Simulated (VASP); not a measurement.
# Lattice of YPt3 across functionals and dispersion corrections

Aim: relax YPt3 at several levels and hold each cell against experiment. The levels: PBEsol, LDA, PBE, r2SCAN and PBEsol + D3(BJ). LASPH is on for some levels and off for others; the table marks which. The start is a cell from a database of measured crystal structures.

Method: PBEsol; plane waves and PAW (Y_sv, Pt), in the first sound run; inputs show where later runs differ, in VASP 6.6.1.

This is a report of a sequence of runs, with most program output left out.

### Step 1. Set-up

Before any relaxation, the start is as follows. The structure is cubic, space group Pm-3m (No. 221). The conventional cell has a = 4.069 Å, b = 4.069 Å, c = 4.069 Å, α = 90.00°, β = 90.00°, γ = 90.00°. Nearest to Y lie 12 Pt at 2.88 Å. Pt has 4 Y at 2.88 Å and 8 Pt at 2.88 Å nearest. Farther neighbours are not listed.

As a file:

```cif
data_structure
_symmetry_space_group_name_H-M 'Pm-3m'
_symmetry_Int_Tables_number 221
_cell_length_a 4.0690
_cell_length_b 4.0690
_cell_length_c 4.0690
_cell_angle_alpha 90.000
_cell_angle_beta 90.000
_cell_angle_gamma 90.000
_cell_volume 67.37
loop_
_atom_site_label
_atom_site_type_symbol
_atom_site_symmetry_multiplicity
_atom_site_Wyckoff_symbol
_atom_site_fract_x
_atom_site_fract_y
_atom_site_fract_z
_atom_site_occupancy
Y1 Y 1 a 0.00000 0.00000 0.00000 1
Pt1 Pt 3 c 0.00000 0.50000 0.50000 1
```

### Step 2. Relaxation with PBEsol

The start need not lie at this functional's minimum. ISIF = 3 frees volume, shape and positions, and EDIFFG sets the threshold on forces and stress at which the search stops. PBEsol restores the gradient expansion of exchange and is tuned for the cells of solids.

INCAR reads:

```
SYSTEM = YPt3
PREC = Accurate
ENCUT = 520
EDIFF = 1E-06
NELM = 100
ISMEAR = -1
SIGMA = 0.05
LREAL = .FALSE.
ALGO = Normal
GGA = PS
NBANDS = 26
LORBIT = 11
LWAVE = .FALSE.
LCHARG = .FALSE.
KPAR = 2
IBRION = 2
NSW = 60
ISIF = 3
EDIFFG = -0.01
```

POSCAR reads:

```
YPt3
1.0
    4.0690000000      0.0000000000      0.0000000000
    0.0000000000      4.0690000000      0.0000000000
    0.0000000000      0.0000000000      4.0690000000
Y Pt
1 3
Direct
    0.0000000000      0.0000000000      0.0000000000
    0.0000000000      0.5000000000      0.5000000000
    0.5000000000      0.0000000000      0.5000000000
    0.5000000000      0.5000000000      0.0000000000
```

KPOINTS reads:

```
Automatic mesh
0
Gamma
7 7 7
0 0 0
```

The projector-augmented-wave data sets are Y_sv and Pt (PBE family, release 64).

Run with:

```
mpirun -np 2 vasp_std
```

Run time: 41 s. Hardware: 2 MPI ranks of AMD EPYC 7R43, shared host; peak memory 0.32 GiB; 79 s of CPU time.

This run has no spin polarisation. Its electron count is odd, so without a moment it is a metal by construction. The k-mesh is coarse for a metal. The PAW data sets were made with PBE, which is usual practice but a small mismatch for other functionals. The run keeps the 48 symmetry operations of its start, so it cannot find a distortion of lower symmetry.

The steps of the relaxation:

```csv
step,energy less that of the first step (eV),largest force (eV/Å),pressure (GPa),volume (Å³)
1,0.0000,0.0000,-1.18,67.37
2,0.0044,0.0000,2.41,66.17
3,-0.0015,0.0000,0.00,66.96
```

```csv
"conventional cell, symmetrised",before,after,change
a (Å),4.069,4.061,-0.2 %
b (Å),4.069,4.061,-0.2 %
c (Å),4.069,4.061,-0.2 %
volume (Å³/atom),16.84,16.74,-0.6 %
```

The relaxed structure:

```
Y Pt
1.0
     4.06076    0.00000    0.00000
     0.00000    4.06076    0.00000
     0.00000    0.00000    4.06076
Y Pt
1 3
Direct
  0.00000 0.00000 0.00000
  0.00000 0.50000 0.50000
  0.50000 0.00000 0.50000
  0.50000 0.50000 0.00000
```

This step gave:

```
electrons                       : 41
bands                           : 26
irreducible k-points            : 20
symmetry operations             : 48
free energy (TOTEN)             : -31.67 eV
energy at zero smearing         : -31.65 eV
Fermi energy                    : 8.625 eV
pressure                        : -0.002865 GPa
metallic                        : yes
SCF cycles over all ionic steps : 35
```

It ends with forces that vanish by symmetry and a pressure of 0.00 GPa. The volume lies -0.6 % from that of the database's start, which holds the thermal and zero-point expansion of its experiment. The conventional cell has a = 4.061 Å.

### Step 3. Relaxation with LDA

This step: LDA; plane waves and PAW (Y_sv, Pt) (VASP 6.6.1).

LDA, the lowest rung, knows the local density alone.

Changes to INCAR since step 2:

```diff
@@ -9,3 +9,3 @@
 ALGO = Normal
-GGA = PS
+GGA = CA
 NBANDS = 26
```

POSCAR is that of step 2.

KPOINTS is that of step 2.

Run with:

```
mpirun -np 2 vasp_std
```

Elapsed: 37 s, on 2 MPI ranks; peak memory 0.3 GiB; 72 s of CPU time.

The PAW data sets were made with PBE, though LDA sets exist; this is a small mismatch.

The steps of the relaxation:

```csv
step,energy less that of the first step (eV),largest force (eV/Å),pressure (GPa),volume (Å³)
1,0.0000,0.0000,-4.43,67.37
2,0.0741,0.0000,10.83,62.93
3,-0.0211,0.0000,-0.07,65.90
```

```csv
"conventional cell, symmetrised",before,after,change
a (Å),4.069,4.039,-0.7 %
b (Å),4.069,4.039,-0.7 %
c (Å),4.069,4.039,-0.7 %
volume (Å³/atom),16.84,16.48,-2.2 %
```

Final coordinates:

```
Y Pt
1.0
     4.03922    0.00000    0.00000
     0.00000    4.03922    0.00000
     0.00000    0.00000    4.03922
Y Pt
1 3
Direct
  0.00000 0.00000 0.00000
  0.00000 0.50000 0.50000
  0.50000 0.00000 0.50000
  0.50000 0.50000 0.00000
```

This step gave:

- free energy (TOTEN): -33.67 eV
- energy at zero smearing: -33.66 eV
- Fermi energy: 8.746 eV
- pressure: -0.06772 GPa
- SCF cycles over all ionic steps: 34

It ends at 16.48 Å³/atom, -2.2 % from the start, with -0.07 GPa left. The conventional cell has a = 4.039 Å.

### Step 4. Relaxation with PBE

This step: PBE; plane waves and PAW (Y_sv, Pt) (VASP 6.6.1).

PBE, the usual starting point, adds the gradient of the density.

Changes to INCAR since step 3:

```diff
@@ -9,3 +9,3 @@
 ALGO = Normal
-GGA = CA
+GGA = PE
 NBANDS = 26
```

POSCAR is that of step 3.

KPOINTS is that of step 3.

Run with:

```
mpirun -np 2 vasp_std
```

Wall time 49 s (2 MPI ranks); peak memory 0.34 GiB.

Step by step:

```csv
step,energy less that of the first step (eV),largest force (eV/Å),pressure (GPa),volume (Å³)
1,0.0000,0.0000,7.11,67.37
2,0.1038,0.0000,-9.66,74.92
3,-0.0558,0.0000,-0.13,70.04
4,-0.0558,0.0000,-0.01,69.99
```

```csv
"conventional cell, symmetrised",before,after,change
a (Å),4.069,4.121,+1.3 %
b (Å),4.069,4.121,+1.3 %
c (Å),4.069,4.121,+1.3 %
volume (Å³/atom),16.84,17.50,+3.9 %
```

Final coordinates:

```xyz
4
Lattice="4.1211 0.0000 0.0000 0.0000 4.1211 0.0000 0.0000 0.0000 4.1211" Properties=species:S:1:pos:R:3 pbc="T T T"
Y     0.0000    0.0000    0.0000
Pt    0.0000    2.0605    2.0605
Pt    2.0605    0.0000    2.0605
Pt    2.0605    2.0605    0.0000
```

It ends at 17.50 Å³/atom, +3.9 % from the start, with -0.01 GPa left. The conventional cell has a = 4.121 Å.

### Step 5. Relaxation with r2SCAN

This step: r2SCAN; plane waves and PAW (Y_sv, Pt) (VASP 6.6.1).

r2SCAN adds the kinetic-energy density, costs more than a GGA and is run with LASPH.

Changes to INCAR since step 4:

```diff
@@ -9,3 +9,4 @@
 ALGO = Normal
-GGA = PE
+METAGGA = R2SCAN
+LASPH = .TRUE.
 NBANDS = 26
```

POSCAR is that of step 4.

KPOINTS is that of step 4.

Run with:

```
mpirun -np 2 vasp_std
```

Wall time 3.5 min (2 MPI ranks); peak memory 0.34 GiB.

Step by step:

```csv
step,energy less that of the first step (eV),largest force (eV/Å),pressure (GPa),volume (Å³)
1,0.0000,0.0000,4.34,67.37
2,0.0512,0.0000,-7.15,71.92
3,-0.0199,0.0000,-0.07,68.90
```

```csv
"conventional cell, symmetrised",before,after,change
a (Å),4.069,4.100,+0.8 %
b (Å),4.069,4.100,+0.8 %
c (Å),4.069,4.100,+0.8 %
volume (Å³/atom),16.84,17.22,+2.3 %
```

The relaxed structure:

```cif
data_structure
_symmetry_space_group_name_H-M 'P 1'
_symmetry_Int_Tables_number 1
_cell_length_a 4.0995
_cell_length_b 4.0995
_cell_length_c 4.0995
_cell_angle_alpha 90.000
_cell_angle_beta 90.000
_cell_angle_gamma 90.000
_cell_volume 68.90
loop_
_atom_site_label
_atom_site_type_symbol
_atom_site_fract_x
_atom_site_fract_y
_atom_site_fract_z
_atom_site_occupancy
Y1 Y 0.00000 0.00000 0.00000 1
Pt2 Pt 0.00000 0.50000 0.50000 1
Pt3 Pt 0.50000 0.00000 0.50000 1
Pt4 Pt 0.50000 0.50000 0.00000 1
```

It ends at 17.22 Å³/atom, +2.3 % from the start, with -0.07 GPa left. The conventional cell has a = 4.100 Å.

### Step 6. Relaxation with PBEsol + D3(BJ)

This step: PBEsol with D3(BJ); plane waves and PAW (Y_sv, Pt) (VASP 6.6.1).

A dispersion term adds the long-range attraction that semilocal functionals lack. D3 with Becke-Johnson damping keeps a finite attraction at short range.

Changes to INCAR since step 5:

```diff
@@ -9,4 +9,4 @@
 ALGO = Normal
-METAGGA = R2SCAN
-LASPH = .TRUE.
+GGA = PS
+IVDW = 12
 NBANDS = 26
```

POSCAR is that of step 5.

KPOINTS is that of step 5.

Run with:

```
mpirun -np 2 vasp_std
```

Wall time 49 s (2 MPI ranks); peak memory 0.36 GiB; 96 s of CPU time.

Dispersion corrections of this kind ignore metallic screening and tend to overbind metals.

It ends at 16.19 Å³/atom, -3.9 % from the start, with -0.06 GPa left. The conventional cell has a = 4.016 Å. Against plain PBEsol, the dispersion term moves a by -1.1 %.

### Step 7. The cells as a table

This step: relaxed cells at several levels; plane waves and PAW (VASP 6.6.1).

No new run; the numbers come from the runs before.

Lengths are those of the conventional cell; cost is the wall time of each run, as given at its step, times its ranks, without the set-up around it; LASPH differs between rows, which moves results and costs too. Results by level, by row:

```csv
level,volume (Å³/atom),change from the start (%),a (Å),cost (core minutes),LASPH
PBEsol,16.74,-0.6,4.061,1.37,off
LDA,16.48,-2.2,4.039,1.23,off
PBE,17.5,3.9,4.121,1.63,off
r2SCAN,17.22,2.3,4.1,7.07,on
PBEsol + D3(BJ),16.19,-3.9,4.016,1.63,off
```

### Step 8. Summary of results

| Property | Result |
| --- | --- |
| volume, PBEsol | 16.74 Å³/atom |
| volume, LDA | 16.48 Å³/atom |
| volume, PBE | 17.50 Å³/atom |
| volume, r2SCAN | 17.22 Å³/atom |
| volume, PBEsol + D3(BJ) | 16.19 Å³/atom |

What this shows: For YPt3 the levels give volumes between 16.19 Å³/atom (PBEsol + D3(BJ)) and 17.50 Å³/atom (PBE), a spread of 8.1 %, while the cost of the finished runs spans a factor of 5.7. Against the volume of the start, a cell from experiment, PBEsol comes nearest (-0.6 %) and PBE lies farthest (+3.9 %); thermal expansion is in that cell alone. Within 2 % of it: PBEsol. The costs hold the number of ionic steps as well as the price of the functional. Adding D3(BJ) to PBEsol changes the volume by -3.3 % (a by -1.1 %). Pairwise corrections of the D and TS kind ignore the screening in a metal, so they may overbind here. Within 0.02 Å all end in space group Pm-3m; the runs can't lower the symmetry of the start. The k-sampling is coarse for a metal, so the Fermi level, pressures and the shape of the cell carry errors. Spin-orbit coupling is left out. LASPH is on for some levels and off for others, so differences between them are not the functional's alone. Each is a single relaxation on the plane waves of the start cell, so larger changes of volume carry a basis-set error that was not tested here. Zero-point and thermal expansion are not included.

[Lines on the potential files, build, host, timing and source positions are cut from VASP's logs without a mark.]

[Logs are printed without paths, hosts, clocks, repeated set-up lines and the standing remarks that a program may print on its own settings, such as how far it seeks lower states.]

[Hosts, paths, dates, database ids (printed as entryN), source tags and the programs' standing remarks are cut or masked in the printed files.]

[A measured line is paired with the nearest computed mode of its activity, which favours agreement.]

[In band tables of VASP the shares of atoms and orbitals are scaled to a sum of 1 inside the atoms' spheres.]
